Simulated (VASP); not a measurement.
# Ti2Si3Sn (C222_1) in VASP: single point with PBEsol

Aim: the single point of Ti2Si3Sn with PBEsol.

Everything below comes from runs of VASP 6.6.1. Logs are shortened: lines on timing, memory, paths and dates and some standing lists are left out, and cuts for length are marked.

**1. The cell of the first run**

Symmetry: C222_1, No. 20, orthorhombic system. The conventional cell has a = 8.517 Å, b = 8.768 Å, c = 4.970 Å, α = 90.00°, β = 90.00°, γ = 90.00°. Within 3.3 Å of Ti (site symmetry 2) lie 8 Si at 2.49 to 2.98 Å and 2 Sn at 2.75 Å and 2 Ti at 3.14 Å. Within 3.5 Å of Ti (site symmetry 2) lie 7 Si at 2.59 to 2.85 Å and 3 Sn at 2.88 to 3.03 Å and 4 Ti at 3.14 to 3.45 Å. Si (site symmetry 1) has 6 Si at 2.52 to 3.44 Å and 5 Ti at 2.59 to 2.98 Å and 3 Sn at 2.73 to 3.37 Å within 3.5 Å. Within 3.3 Å of Si (site symmetry 2) lie 5 Ti at 2.49 to 2.85 Å and 6 Si at 2.52 to 3.26 Å and 1 Sn at 2.84 Å. Sn (site symmetry 2) has 7 Si at 2.73 to 3.37 Å and 5 Ti at 2.75 to 3.03 Å and 2 Sn at 2.94 Å within 3.6 Å.

**2. Single point, PBEsol**

INCAR

```
SYSTEM = Ti2Si3Sn
PREC = Accurate
ENCUT = 520
EDIFF = 1E-7
ISMEAR = 0
SIGMA = 0.1
LREAL = .False.
LASPH = .True.
NELM = 100
ALGO = Normal
ISIF = 2
LWAVE = .False.
LCHARG = .False.
GGA = PS
NBANDS = 62
```

KPOINTS

```
Automatic mesh
0
Gamma
  8 6 6
  0 0 0
```

POSCAR

```
Ti2Si3Sn
1.0
    4.9697007513      0.0000000000      0.0000000000
    0.0000000000     -4.2583046923      4.3839419000
    0.0000000000     -4.2583046923     -4.3839419000
Ti Si Sn
4 6 2
Direct
    0.2500000000      0.5146957862     -0.0146957862
    0.7500000000     -0.0146957862      0.5146957862
    0.0000000000      0.5127074586      0.5127074586
    0.5000000000      0.9872925414     -0.0127074586
    0.7758199643      0.6774382370      0.1600978266
    0.2241800357      0.1600978266      0.6774382370
    0.7241800357      0.3399021734      0.8225617630
    0.2758199643      0.8225617630      0.3399021734
    1.0000000000      0.8242408400      0.8242408400
    0.5000000000      0.6757591600      0.6757591600
    0.5000000000      0.3427144030      0.3427144030
    0.0000000000      0.1572855970      0.1572855970
```

Potentials or basis: VASP PAW PBE potentials, release 64 (Ti_sv, Si, Sn_d).

Started as:

```
$ cat potpaw_PBE.64/Ti_sv/POTCAR potpaw_PBE.64/Si/POTCAR potpaw_PBE.64/Sn_d/POTCAR > POTCAR
$ mpirun -np 1 vasp_std > vasp.out
```

OUTCAR:

```text
SYSTEM = Ti2Si3Sn
   PREC = Accurate
   ENCUT = 520
   EDIFF = 1E-7
   ISMEAR = 0
   LREAL = .False.
   LASPH = .True.
   NELM = 100
   ISIF = 2
   GGA = PS

 ion  position               nearest neighbor table
   1  0.250  0.515  0.985-   9 2.49  10 2.49  11 2.75  12 2.75   5 2.76   7 2.76   6 2.83   8 2.83
                             5 2.98   7 2.98
   2  0.750  0.985  0.515-   9 2.49  10 2.49  11 2.75  12 2.75   6 2.76   8 2.76   7 2.83   5 2.83
                             8 2.98   6 2.98
   3  0.000  0.513  0.513-   7 2.59   8 2.59   5 2.65   6 2.65   9 2.65  10 2.85  10 2.85  11 2.88
                            11 2.88  12 3.03
   4  0.500  0.987  0.987-   5 2.59   6 2.59   7 2.65   8 2.65  10 2.65   9 2.85   9 2.85  12 2.88
                            12 2.88  11 3.03
   5  0.776  0.677  0.160-   9 2.52   4 2.59   3 2.65  11 2.73   1 2.76   2 2.83   8 2.85   8 2.85
                             7 2.89   1 2.98  12 3.14  12 3.37
   6  0.224  0.160  0.677-   9 2.52   4 2.59   3 2.65  11 2.73   2 2.76   1 2.83   7 2.85   7 2.85
                             8 2.89   2 2.98  12 3.14  12 3.37
   7  0.724  0.340  0.823-  10 2.52   3 2.59   4 2.65  12 2.73   1 2.76   2 2.83   6 2.85   6 2.85
                             5 2.89   1 2.98  11 3.14  11 3.37
   8  0.276  0.823  0.340-  10 2.52   3 2.59   4 2.65  12 2.73   2 2.76   1 2.83   5 2.85   5 2.85
                             6 2.89   2 2.98  11 3.14  11 3.37
   9  0.000  0.824  0.824-   1 2.49   2 2.49   5 2.52   6 2.52   3 2.65  10 2.79  10 2.79  12 2.84
                             4 2.85   4 2.85
  10  0.500  0.676  0.676-   1 2.49   2 2.49   7 2.52   8 2.52   4 2.65   9 2.79   9 2.79  11 2.84
                             3 2.85   3 2.85
  11  0.500  0.343  0.343-   5 2.73   6 2.73   1 2.75   2 2.75  10 2.84   3 2.88   3 2.88  12 2.94
                            12 2.94   4 3.03   7 3.14   8 3.14   7 3.37   8 3.37
  12  0.000  0.157  0.157-   7 2.73   8 2.73   1 2.75   2 2.75   9 2.84   4 2.88   4 2.88  11 2.94
                            11 2.94   3 3.03   5 3.14   6 3.14   5 3.37   6 3.37

  LATTYP: Found a base centered orthorhombic cell.
 ALAT       =     8.5166093846
 B/A-ratio  =     1.0295040437
 C/A-ratio  =     0.5835304318

  Lattice vectors:

 A1 = (   0.0000000000,  -4.2583046923,   4.3839419000)
 A2 = (   0.0000000000,  -4.2583046923,  -4.3839419000)
 A3 = (   4.9697007513,   0.0000000000,   0.0000000000)

Analysis of symmetry for initial positions (statically):
=====================================================================
 Subroutine PRICEL returns:
 Original cell was already a primitive cell.

 Routine SETGRP: Setting up the symmetry group for a
 base centered orthorhombic supercell.

 Subroutine GETGRP returns: Found  4 space group operations
 (whereof  2 operations were pure point group operations)
 out of a pool of  8 trial point group operations.

The static configuration has the point symmetry C_2 .
[... 150 lines left out ...]
   ISMEAR =     0;   SIGMA  =   0.10  broadening in eV -4-tet -1-fermi 0-gaus
   EFERMI_NEDOS =   21; number of points for ismear=-14 and -15
   IALGO  =     38    algorithm
   IMIX   =      4    mixing-type and parameters
     AMIX     =   0.40;   BMIX     =  1.00
     AMIX_MAG =   1.60;   BMIX_MAG =  1.00
  volume/ion in A,a.u.               =      15.46       104.35
  Fermi-wavevector in a.u.,A,eV,Ry     =   1.332256  2.517598 24.149051  1.774905
  Thomas-Fermi vector in A             =   2.461204
   LORBIT       =      0    0 simple, 1 ext, 2 COOP (PROOUT), +10 PAW based schemes
   GGA     = PS    functional components
   LHFCALC =     F    Hartree Fock is set to
   AEXX    =    0.0000 exact exchange contribution
   IVDW    =     0    specifies the selected vdW correction
   LEPSILON=     F    determine dielectric tensor
   LRPA    =     F    only Hartree local field effects (RPA)
 non-spin polarized calculation
 Gauss-broadening in eV      SIGMA  =   0.10
  energy-cutoff  :      520.00
  volume of cell :      185.55
 maximum number of plane-waves:      5028
 NGX is ok and might be reduce to    40
   NGX = 19   NGY = 23   NGZ = 23

 number of electron     100.0000000 magnetization

 number of electron      99.9999991 magnetization

 Free energy of the ion-electron system (eV)
  ---------------------------------------------------
  ext. energy  EPLUGINS =         0.00000000
  ---------------------------------------------------
  free energy    TOTEN  =       -82.26577738 eV

  energy without entropy =      -82.24814988  energy(sigma->0) =      -82.25696363

 E-fermi :  10.2081     XC(G=0): -11.7945

 val. band max:       10.2002614864   @ k =   0.3750   0.3333   0.0000
 cond. band min:      10.2115767369   @ k =   0.3750  -0.1667   0.1667
 fundamental gap:      0.0113152505
 Fermi energy:        10.2080810907

 k-point     1 :       0.0000    0.0000    0.0000
  band No.  band energies     occupation
      1     -46.0510      2.00000
      2     -46.0468      2.00000
      3     -46.0189      2.00000
      4     -46.0151      2.00000
      5     -22.5366      2.00000
      6     -22.5102      2.00000
[... 1549 lines left out ...]
     61      12.7483      0.00000
     62      12.8995      0.00000

 [... further k-points ...]
[... 5 lines left out ...]
  --------------------------------------------------------------------------------------
  -------------------------------------------------------------------------------------
  Total        0.1007043      0.0507352      0.1409788      0.0000000      0.0000000      0.0000000
  in kB        0.8695543      0.4380844      1.2173144      0.0000000      0.0000000      0.0000000
  external PRESSURE =       0.8416510 kB  Pullay stress =       0.0000000 kB

 VOLUME and BASIS-vectors are now :
 -----------------------------------------------------------------------------
  energy-cutoff  :      520.00
  volume of cell :      185.55
      direct lattice vectors                 reciprocal lattice vectors
     4.969700751  0.000000000  0.000000000     0.201219359  0.000000000  0.000000000
     0.000000000 -4.258304692  4.383941900     0.000000000 -0.117417619  0.114052606
     0.000000000 -4.258304692 -4.383941900     0.000000000 -0.117417619 -0.114052606

 POSITION                                       TOTAL-FORCE (eV/Angst)
 -----------------------------------------------------------------------------------
      1.24243     -6.38746     -2.06312         0.000000      0.000000     -0.009343
      3.72728     -6.38746      2.06312         0.000000      0.000000      0.009343
      0.00000     -4.36653      0.00000         0.000000     -0.000823      0.000000
      2.48485     -8.40838      0.00000         0.000000      0.000823      0.000000
      3.85559     -3.56648      2.26799        -0.003441      0.002493     -0.003309
      1.11411     -3.56648     -2.26799         0.003441      0.002493      0.003309
      3.59896     -4.95013     -2.11595         0.003441     -0.002493     -0.003309
      1.37074     -4.95013      2.11595        -0.003441     -0.002493      0.003309
      0.00000     -7.01974      0.00000         0.000000      0.004258      0.000000
      2.48485     -5.75518      0.00000         0.000000     -0.004258      0.000000
      2.48485     -2.91876      0.00000         0.000000      0.004133      0.000000
      0.00000     -1.33954      0.00000         0.000000     -0.004133      0.000000
 -----------------------------------------------------------------------------------
    total drift:                               -0.000001      0.000000     -0.000000

  FREE ENERGIE OF THE ION-ELECTRON SYSTEM (eV)
  ---------------------------------------------------
  free  energy   TOTEN  =       -82.2657773842 eV

  energy  without entropy=      -82.2481498795  energy(sigma->0) =      -82.25696363
```

OSZICAR:

```text
N       E                     dE             d eps       ncg     rms          rms(c)
DAV:   1     0.124865301602E+04    0.12487E+04   -0.46068E+04  8098   0.206E+03
DAV:   2     0.125023152058E+03   -0.11236E+04   -0.10966E+04  8060   0.627E+02
DAV:   3    -0.681397648773E+02   -0.19316E+03   -0.18578E+03 10492   0.214E+02
DAV:   4    -0.886216620279E+02   -0.20482E+02   -0.20256E+02 12200   0.641E+01
DAV:   5    -0.899706007780E+02   -0.13489E+01   -0.13456E+01 12120   0.140E+01    0.253E+01
DAV:   6    -0.837821185592E+02    0.61885E+01   -0.76531E+01 11308   0.402E+01    0.952E+00
DAV:   7    -0.825021784273E+02    0.12799E+01   -0.20025E+01 10666   0.206E+01    0.680E+00
DAV:   8    -0.823537569471E+02    0.14842E+00   -0.18882E+00 10856   0.781E+00    0.278E+00
DAV:   9    -0.822965661532E+02    0.57191E-01   -0.93935E-01 11552   0.483E+00    0.172E+00
DAV:  10    -0.822638064000E+02    0.32760E-01   -0.19566E-01 10834   0.233E+00    0.628E-01
DAV:  11    -0.822656441659E+02   -0.18378E-02   -0.17501E-02 10288   0.859E-01    0.148E-01
DAV:  12    -0.822657730111E+02   -0.12885E-03   -0.17228E-03 11800   0.256E-01    0.718E-02
DAV:  13    -0.822657821980E+02   -0.91869E-05   -0.19954E-04 11840   0.912E-02    0.172E-02
DAV:  14    -0.822657774255E+02    0.47726E-05   -0.21197E-05 11520   0.285E-02    0.590E-03
DAV:  15    -0.822657775626E+02   -0.13714E-06   -0.28474E-06 11304   0.110E-02    0.182E-03
DAV:  16    -0.822657774004E+02    0.16221E-06   -0.16542E-07  6872   0.338E-03    0.549E-04
DAV:  17    -0.822657773842E+02    0.16225E-07   -0.43650E-08  6064   0.164E-03
   1 F= -.82265777E+02 E0= -.82256964E+02  d E =-.176275E-01
```

Run time: 16 min. Hardware: 1 thread of Intel Xeon 6975P-C, shared host; peak memory 0.7 GiB.

Results:

```
Free energy            : -82.2658 eV
Pressure               : 0.1 GPa
Largest force          : 0.009 eV/Å
Band gap on the k mesh : zero (bands 50 and 51 overlap by 1.13 eV)
```

Forces in eV/Å, atoms in the order of the input:
```
Ti   0.000  0.000 -0.009
Ti   0.000  0.000  0.009
Ti   0.000 -0.001  0.000
Ti   0.000  0.001  0.000
Si  -0.003  0.002 -0.003
Si   0.003  0.002  0.003
Si   0.003 -0.002 -0.003
Si  -0.003 -0.002  0.003
Si   0.000  0.004  0.000
Si   0.000 -0.004  0.000
Sn   0.000  0.004  0.000
Sn   0.000 -0.004  0.000
```

Caveat: the PAW data sets were made with another functional, which shifts forces and pressure a little; spin-orbit coupling is left out, which moves the levels of the heavy elements.
